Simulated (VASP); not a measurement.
# VMo in VASP: further runs

Runs on VMo. Level: PBEsol. Tasks: single point.

All numbers are computed with VASP 6.6.1; they aren't measurements. Logs are shortened: lines on timing, memory, paths and dates and some standing lists are left out, and cuts for length are marked.

### Step 1. The cell of the first run

Symmetry: Cmmm, No. 65, orthorhombic system. The conventional cell has a = 3.082 Å, b = 4.433 Å, c = 4.186 Å, α = 90.00°, β = 90.00°, γ = 90.00°. Within 3.4 Å of V (site symmetry mmm) lie 8 Mo at 2.60 to 3.05 Å and 6 V at 2.70 to 3.08 Å. Mo (site symmetry mmm) has 8 V at 2.60 to 3.05 Å and 6 Mo at 2.70 to 3.08 Å within 3.4 Å.

### Step 2. Single point, PBEsol (biaxial strain in the a-b plane: +1.0 %)

Contents of INCAR:

```
  PREC = Accurate
  ENCUT = 520
  EDIFF = 1E-6
  ISMEAR = 0
  SIGMA = 0.1
  LREAL = False
  LASPH = True
  NELM = 60
  ALGO = Fast
  ISIF = 2
  LWAVE = False
  LCHARG = False
  GGA = PS
  NBANDS = 35
```

Contents of KPOINTS:

```
regular mesh
0
Gamma
  14 10 10
```

Contents of POSCAR:

```
VMo
1.0
    3.0823805124      0.0000000000      0.0000000000
    0.0000000000      4.4333187849      0.0000000000
    0.0000000000      0.0000000000      4.1860958719
V Mo
2 2
Direct
    0.5000000000      0.0000000000      0.5000000000
    0.0000000000      0.5000000000      0.5000000000
    0.0000000000      0.0000000000      0.0000000000
    0.5000000000      0.5000000000      0.0000000000
```

Potentials or basis: VASP PAW PBE potentials, release 64 (V_sv, Mo_sv).

Command:

```
> cat potpaw_PBE.64/V_sv/POTCAR potpaw_PBE.64/Mo_sv/POTCAR > POTCAR
> mpirun -np 1 vasp_std > vasp.out
```

OUTCAR:

```text
PREC = Accurate
   ENCUT = 520
   EDIFF = 1E-6
   ISMEAR = 0
   LREAL = False
   LASPH = True
   NELM = 60
   ISIF = 2
   GGA = PS

 ion  position               nearest neighbor table
   1  0.500  0.000  0.500-   3 2.60   3 2.60   3 2.60   3 2.60   2 2.70   2 2.70   2 2.70   2 2.70
                             4 3.05   4 3.05   4 3.05   4 3.05
   2  0.000  0.500  0.500-   4 2.60   4 2.60   4 2.60   4 2.60   1 2.70   1 2.70   1 2.70   1 2.70
                             3 3.05   3 3.05   3 3.05   3 3.05
   3  0.000  0.000  0.000-   1 2.60   1 2.60   1 2.60   1 2.60   4 2.70   4 2.70   4 2.70   4 2.70
                             2 3.05   2 3.05   2 3.05   2 3.05
   4  0.500  0.500  0.000-   2 2.60   2 2.60   2 2.60   2 2.60   3 2.70   3 2.70   3 2.70   3 2.70
                             1 3.05   1 3.05   1 3.05   1 3.05

  LATTYP: Found a simple orthorhombic cell.
 ALAT       =     3.0823805124
 B/A-ratio  =     1.3580723908
 C/A-ratio  =     1.4382775803

  Lattice vectors:

 A1 = (  -3.0823805124,   0.0000000000,   0.0000000000)
 A2 = (   0.0000000000,   0.0000000000,   4.1860958719)
 A3 = (   0.0000000000,   4.4333187849,   0.0000000000)

Analysis of symmetry for initial positions (statically):
=====================================================================
 Subroutine PRICEL returns following result:

  LATTYP: Found a base centered orthorhombic cell.
 ALAT       =     3.0823805124
 B/A-ratio  =     1.4382775803
 C/A-ratio  =     1.3580723908

  Lattice vectors:

 A1 = (   1.5411902562,  -2.2166593924,   0.0000000000)
 A2 = (   1.5411902562,   2.2166593925,   0.0000000000)
 A3 = (   0.0000000000,   0.0000000000,   4.1860958719)

   2 primitive cells build up your supercell.

 Routine SETGRP: Setting up the symmetry group for a
 simple orthorhombic supercell.

 Subroutine GETGRP returns: Found  8 space group operations
 (whereof  8 operations were pure point group operations)
 out of a pool of  8 trial point group operations.

The static configuration has the point symmetry D_2h.

Analysis of symmetry for dynamics (positions and initial velocities):
=====================================================================
 Subroutine PRICEL returns following result:

  LATTYP: Found a base centered orthorhombic cell.
 ALAT       =     3.0823805124
 B/A-ratio  =     1.4382775803
 C/A-ratio  =     1.3580723908

  Lattice vectors:

 A1 = (   1.5411902562,  -2.2166593924,   0.0000000000)
[... 111 lines left out ...]
   NELM   =     60;   NELMIN=  2; NELMDL= -5     # of ELM steps
   EDIFF  = 0.1E-05   stopping-criterion for ELM
   LREAL  =      F    real-space projection
   EDIFFG = 0.1E-04   stopping-criterion for IOM
   NSW    =      0    number of steps for IOM
   IBRION =     -1    ionic relax: 0-MD 1-quasi-New 2-CG
   NFREE  =      0    steps in history (QN), initial steepest desc. (CG)
   ISIF   =      2    stress and relaxation
   ISYM   =      2    0-nonsym 1-usesym 2-fastsym
   POTIM  = 0.5000    time-step for ionic-motion
   TEBEG  =    0.0;   TEEND  =   0.0 temperature during run
   PSTRESS=    0.0 pullay stress
   NELECT =      54.0000    total number of electrons
   NUPDOWN=      -1.0000    fix difference up-down
   EMIN   =  10.00;   EMAX   =-10.00  energy-range for DOS
   EFERMI =   0.00;   METHOD = LEGACY
   ISMEAR =     0;   SIGMA  =   0.10  broadening in eV -4-tet -1-fermi 0-gaus
   EFERMI_NEDOS =   21; number of points for ismear=-14 and -15
   IALGO  =     68    algorithm
   IMIX   =      4    mixing-type and parameters
     AMIX     =   0.40;   BMIX     =  1.00
     AMIX_MAG =   1.60;   BMIX_MAG =  1.00
  volume/ion in A,a.u.               =      14.30        96.51
  Fermi-wavevector in a.u.,A,eV,Ry     =   1.605947  3.034800 35.090333  2.579067
  Thomas-Fermi vector in A             =   2.702213
   LORBIT       =      0    0 simple, 1 ext, 2 COOP (PROOUT), +10 PAW based schemes
   GGA     = PS    functional components
   LHFCALC =     F    Hartree Fock is set to
   AEXX    =    0.0000 exact exchange contribution
   IVDW    =     0    specifies the selected vdW correction
   LEPSILON=     F    determine dielectric tensor
   LRPA    =     F    only Hartree local field effects (RPA)
 non-spin polarized calculation
 RMM-DIIS sequential band-by-band and
 Gauss-broadening in eV      SIGMA  =   0.10
  energy-cutoff  :      520.00
  volume of cell :       57.20
 maximum number of plane-waves:      1572
 NGX is ok and might be reduce to    24
   NGX = 11   NGY = 17   NGZ = 15

 number of electron      54.0000015 magnetization

 Free energy of the ion-electron system (eV)
  ---------------------------------------------------
  ext. energy  EPLUGINS =         0.00000000
  ---------------------------------------------------
  free energy    TOTEN  =       -43.21387155 eV

  energy without entropy =      -43.19798981  energy(sigma->0) =      -43.20593068

 E-fermi :  11.1540     XC(G=0): -13.3986

 val. band max:       11.1528358678   @ k =   0.1429   0.5000   0.3000
 cond. band min:      11.1565326901   @ k =   0.0000   0.1000   0.4000
 fundamental gap:      0.0036968223
 Fermi energy:        11.1540190385

 k-point     1 :       0.0000    0.0000    0.0000
  band No.  band energies     occupation
      1     -52.4206      2.00000
      2     -52.3084      2.00000
      3     -49.2604      2.00000
      4     -49.0048      2.00000
      5     -26.5874      2.00000
      6     -26.5219      2.00000
[... 901 lines left out ...]
     34      13.8495      0.00000
     35      13.9101      0.00000

 [... further k-points ...]

------------------------ aborting loop because EDIFF is reached ----------------------------------------

  FORCE on cell =-STRESS in cart. coord.  units (eV):
  Direction    XX          YY          ZZ          XY          YZ          ZX
  --------------------------------------------------------------------------------------
  -------------------------------------------------------------------------------------
  Total       -1.5296605     -1.1359421     -0.4046925      0.0000000      0.0000000     -0.0000000
  in kB      -42.8431357    -31.8157666    -11.3347335      0.0000000      0.0000000     -0.0000000
  external PRESSURE =     -28.6645453 kB  Pullay stress =       0.0000000 kB

 VOLUME and BASIS-vectors are now :
 -----------------------------------------------------------------------------
  energy-cutoff  :      520.00
  volume of cell :       57.20
      direct lattice vectors                 reciprocal lattice vectors
     3.082380512  0.000000000  0.000000000     0.324424579  0.000000000  0.000000000
     0.000000000  4.433318785  0.000000000     0.000000000  0.225564650  0.000000000
     0.000000000  0.000000000  4.186095872     0.000000000  0.000000000  0.238886072

 POSITION                                       TOTAL-FORCE (eV/Angst)
 -----------------------------------------------------------------------------------
      1.54119      0.00000      2.09305         0.000000     -0.000000     -0.000000
      0.00000      2.21666      2.09305         0.000000      0.000000      0.000000
      0.00000      0.00000      0.00000         0.000000     -0.000000      0.000000
      1.54119      2.21666      0.00000         0.000000      0.000000      0.000000
 -----------------------------------------------------------------------------------
    total drift:                                0.000000     -0.000000     -0.000000

  FREE ENERGIE OF THE ION-ELECTRON SYSTEM (eV)
  ---------------------------------------------------
  free  energy   TOTEN  =       -43.2138715500 eV

  energy  without entropy=      -43.1979898103  energy(sigma->0) =      -43.20593068
```

OSZICAR:

```text
N       E                     dE             d eps       ncg     rms          rms(c)
DAV:   1     0.746728618767E+03    0.74673E+03   -0.31788E+04 20192   0.173E+03
DAV:   2    -0.951041033202E+01   -0.75624E+03   -0.74044E+03 20502   0.564E+02
DAV:   3    -0.474181155757E+02   -0.37908E+02   -0.36296E+02 26523   0.127E+02
DAV:   4    -0.483177623967E+02   -0.89965E+00   -0.89100E+00 23854   0.180E+01
DAV:   5    -0.483319632758E+02   -0.14201E-01   -0.14158E-01 24835   0.249E+00    0.361E+01
RMM:   6    -0.478670054401E+02    0.46496E+00   -0.44021E+01 22789   0.378E+01    0.191E+01
RMM:   7    -0.441751668044E+02    0.36918E+01   -0.13342E+01 20332   0.226E+01    0.108E+01
RMM:   8    -0.431775268744E+02    0.99764E+00   -0.26731E+00 21249   0.103E+01    0.194E+00
RMM:   9    -0.432128409580E+02   -0.35314E-01   -0.57402E-01 26419   0.246E+00    0.194E+00
RMM:  10    -0.432142122872E+02   -0.13713E-02   -0.81383E-02 25081   0.169E+00    0.947E-01
RMM:  11    -0.432140662778E+02    0.14601E-03   -0.28992E-02 27968   0.677E-01    0.341E-01
RMM:  12    -0.432138813670E+02    0.18491E-03   -0.73026E-03 25183   0.424E-01    0.142E-01
RMM:  13    -0.432138436385E+02    0.37729E-04   -0.12332E-03 26783   0.168E-01    0.327E-02
RMM:  14    -0.432138746094E+02   -0.30971E-04   -0.31845E-04 29801   0.686E-02    0.405E-02
RMM:  15    -0.432138695388E+02    0.50706E-05   -0.70798E-05 24798   0.542E-02    0.917E-03
RMM:  16    -0.432138714902E+02   -0.19513E-05   -0.22199E-05 23489   0.199E-02    0.785E-03
RMM:  17    -0.432138715500E+02   -0.59825E-07   -0.29358E-06 18347   0.890E-03
   1 F= -.43213872E+02 E0= -.43205931E+02  d E =-.158817E-01
```

stdout:

```text
POSCAR found type information on POSCAR V Mo
 POSCAR found :  2 types and       4 ions
 scaLAPACK will be used
 -----------------------------------------------------------------------------
|                                                                             |
|                                                                             |
|     You enforced a specific xc type in the INCAR file but a different       |
|     I HOPE YOU KNOW WHAT YOU ARE DOING!                                     |
|                                                                             |
 -----------------------------------------------------------------------------

 LDA part: xc-table for (Slater+PW92), standard interpolation
 POSCAR, INCAR and KPOINTS ok, starting setup
 FFT: planning ... GRIDC
 FFT: planning ... GRID_SOFT
 FFT: planning ... GRID
 WAVECAR not read
 entering main loop
```

It took 11 min on 1 thread of Intel Xeon 8259CL, shared host; peak memory 0.51 GiB.

What came out:

```yaml
Free_energy: -43.2139 eV
Pressure: -2.9 GPa
Band_gap_on_the_k_mesh: zero (bands 27 and 28 overlap by 3.24 eV)
```

Stress tensor (GPa, compression positive):
```
-4.28  0.00  0.00
 0.00 -3.18  0.00
 0.00  0.00 -1.13
```

Levels at points of the mesh, in eV from the Fermi level:
```csv
k point,band 24,band 25,band 26,band 27,band 28,band 29,band 30,band 31
"(0.00, 0.00, 0.00)",-0.65,-0.23,0.23,1.43,2.07,2.09,2.48,2.50
"(0.50, 0.00, 0.00)",-1.76,-1.52,-1.52,0.44,0.44,0.50,0.50,1.66
"(0.00, 0.50, 0.00)",-1.56,-0.90,-0.90,0.04,0.04,1.25,1.25,1.90
"(0.50, 0.50, 0.00)",-1.63,-0.93,-0.93,-0.39,-0.39,1.68,1.68,2.01
"(0.00, 0.00, 0.50)",-0.75,-0.45,-0.16,0.03,0.48,1.11,1.29,1.52
"(0.50, 0.00, 0.50)",-2.14,-1.21,-1.21,-0.64,-0.64,2.13,2.13,2.27
"(0.00, 0.50, 0.50)",-1.04,0.07,0.07,0.19,0.19,0.26,0.26,0.65
"(0.50, 0.50, 0.50)",-1.61,1.51,1.51,2.14,2.15,2.17,2.17,2.27
```

Caveat: the cell differs from its parent crystal (biaxial strain in the a-b plane: +1.0 %); the PAW data sets were made with another functional, which shifts forces and pressure a little.

### Step 3. Single point, PBEsol (biaxial strain in the a-b plane: +2.0 %, then relaxed in part)

Contents of INCAR:

```
SYSTEM = VMo
  PREC = Accurate
  ENCUT = 520
  EDIFF = 1E-6
  ISMEAR = 0
  SIGMA = 0.1
  LREAL = .False.
  LASPH = .True.
  NELM = 60
  ALGO = Fast
  ISIF = 2
  LWAVE = .False.
  LCHARG = .False.
  GGA = PS
  NBANDS = 35
```

Contents of KPOINTS:

```
regular mesh
0
Gamma
  14 10 10
  0 0 0
```

Contents of POSCAR:

```
VMo
1.0
    3.1128991313      0.0000000000      0.0000000000
    0.0000000000      4.4772130303      0.0000000000
    0.0000000000      0.0000000000      4.1242510168
V Mo
2 2
Direct
    0.5000000000      0.0000000000      0.5000000000
    0.0000000000      0.5000000000      0.5000000000
    0.0000000000      0.0000000000      0.0000000000
    0.5000000000      0.5000000000      0.0000000000
```

Potentials or basis: VASP PAW PBE potentials, release 64 (V_sv, Mo_sv).

Command:

```
> cat potpaw_PBE.64/V_sv/POTCAR potpaw_PBE.64/Mo_sv/POTCAR > POTCAR
> mpirun -np 1 vasp_std > vasp.out
```

It took 12 min on 1 thread of Intel Xeon 8259CL, shared host; peak memory 0.51 GiB.

It converged, with:

| Item | Value |
| --- | --- |
| Free energy | -43.1818 eV |
| Pressure | -3.8 GPa |
| Band gap on the k mesh | zero (bands 27 and 28 overlap by 3.15 eV) |

Stress tensor (GPa, compression positive):
```
-6.91  0.00  0.00
 0.00 -4.87  0.00
 0.00  0.00  0.40
```

Levels at points of the mesh, in eV from the Fermi level:
| k point | band 24 | band 25 | band 26 | band 27 | band 28 | band 29 | band 30 | band 31 |
| --- | --- | --- | --- | --- | --- | --- | --- | --- |
| (0.00, 0.00, 0.00) | -0.87 | -0.25 | 0.32 | 1.27 | 1.99 | 2.09 | 2.61 | 2.65 |
| (0.50, 0.00, 0.00) | -1.66 | -1.53 | -1.53 | 0.47 | 0.47 | 0.51 | 0.51 | 1.65 |
| (0.00, 0.50, 0.00) | -1.73 | -0.99 | -0.99 | -0.07 | -0.07 | 1.27 | 1.27 | 1.93 |
| (0.50, 0.50, 0.00) | -1.67 | -0.86 | -0.86 | -0.43 | -0.43 | 1.61 | 1.61 | 1.91 |
| (0.00, 0.00, 0.50) | -0.56 | -0.46 | -0.23 | 0.12 | 0.43 | 1.11 | 1.30 | 1.51 |
| (0.50, 0.00, 0.50) | -2.22 | -1.24 | -1.24 | -0.65 | -0.65 | 2.20 | 2.21 | 2.34 |
| (0.00, 0.50, 0.50) | -1.05 | 0.10 | 0.10 | 0.13 | 0.13 | 0.20 | 0.20 | 0.66 |
| (0.50, 0.50, 0.50) | -1.62 | 1.47 | 1.47 | 2.04 | 2.04 | 2.10 | 2.11 | 2.20 |

Caveat: the cell differs from its parent crystal (biaxial strain in the a-b plane: +2.0 %, then relaxed in part); the stress differs along the axes, from -7 to 0 GPa; the PAW data sets were made with another functional, which shifts forces and pressure a little.

### Step 4. Single point, PBEsol (shear of c along a, cell held: -3.0 %)

Contents of INCAR:

```
ALGO = Fast
EDIFF = 1E-7
ENCUT = 520
GGA = PS
ISIF = 2
ISMEAR = 0
LASPH = T
LCHARG = T
LELF = T
LREAL = F
LVHAR = T
LWAVE = F
NBANDS = 35
NELM = 100
PREC = Accurate
SIGMA = 0.1
```

Contents of KPOINTS:

```
k-points
0
Gamma
  14 10 10
```

Contents of POSCAR:

```
VMo
1.0
    3.0518618753      0.0000000000      0.0000000000
    0.0000000000      4.3894245456      0.0000000000
   -0.1263409222      0.0000000000      4.2113640746
V Mo
2 2
Direct
    0.5000000000      0.0000000000      0.5000000000
    0.0000000000      0.5000000000      0.5000000000
    0.0000000000      0.0000000000      0.0000000000
    0.5000000000      0.5000000000      0.0000000000
```

Command:

```
> cat potpaw_PBE.64/V_sv/POTCAR potpaw_PBE.64/Mo_sv/POTCAR > POTCAR
> mpirun -np 1 vasp_std > vasp.out
```

Wall time 9.2 min (1 thread of Intel Xeon 8259CL, shared host); peak memory 0.73 GiB.

Results (log left out):

- Free energy: -43.2130 eV
- Pressure: 0.5 GPa
- Band gap on the k mesh: zero (bands 27 and 28 overlap by 3.27 eV)

Stress tensor (GPa, compression positive):
```
0.33 0.00 2.20
0.00 0.43 0.00
2.20 0.00 0.74
```

Levels at points of the mesh, in eV from the Fermi level:
```tsv
k point	band 25	band 26	band 27	band 28	band 29	band 30
(0.00, 0.00, 0.00)	-0.16	0.15	1.57	2.11	2.16	2.35
(0.50, 0.00, 0.00)	-1.57	-1.57	0.41	0.41	0.48	0.48
(0.00, 0.50, 0.00)	-0.86	-0.86	0.10	0.10	1.25	1.25
(0.50, 0.50, 0.00)	-1.01	-1.01	-0.35	-0.35	1.74	1.74
(0.00, 0.00, 0.50)	-0.46	-0.13	-0.04	0.51	1.12	1.29
(0.50, 0.00, 0.50)	-1.24	-1.24	-0.61	-0.61	2.04	2.04
(0.00, 0.50, 0.50)	0.02	0.02	0.25	0.25	0.31	0.31
(0.50, 0.50, 0.50)	1.52	1.52	2.15	2.16	2.29	2.31
```

Caveat: the cell differs from its parent crystal (shear of c along a, cell held: -3.0 %); the PAW data sets were made with another functional, which shifts forces and pressure a little.

[end of part 1 of 2]
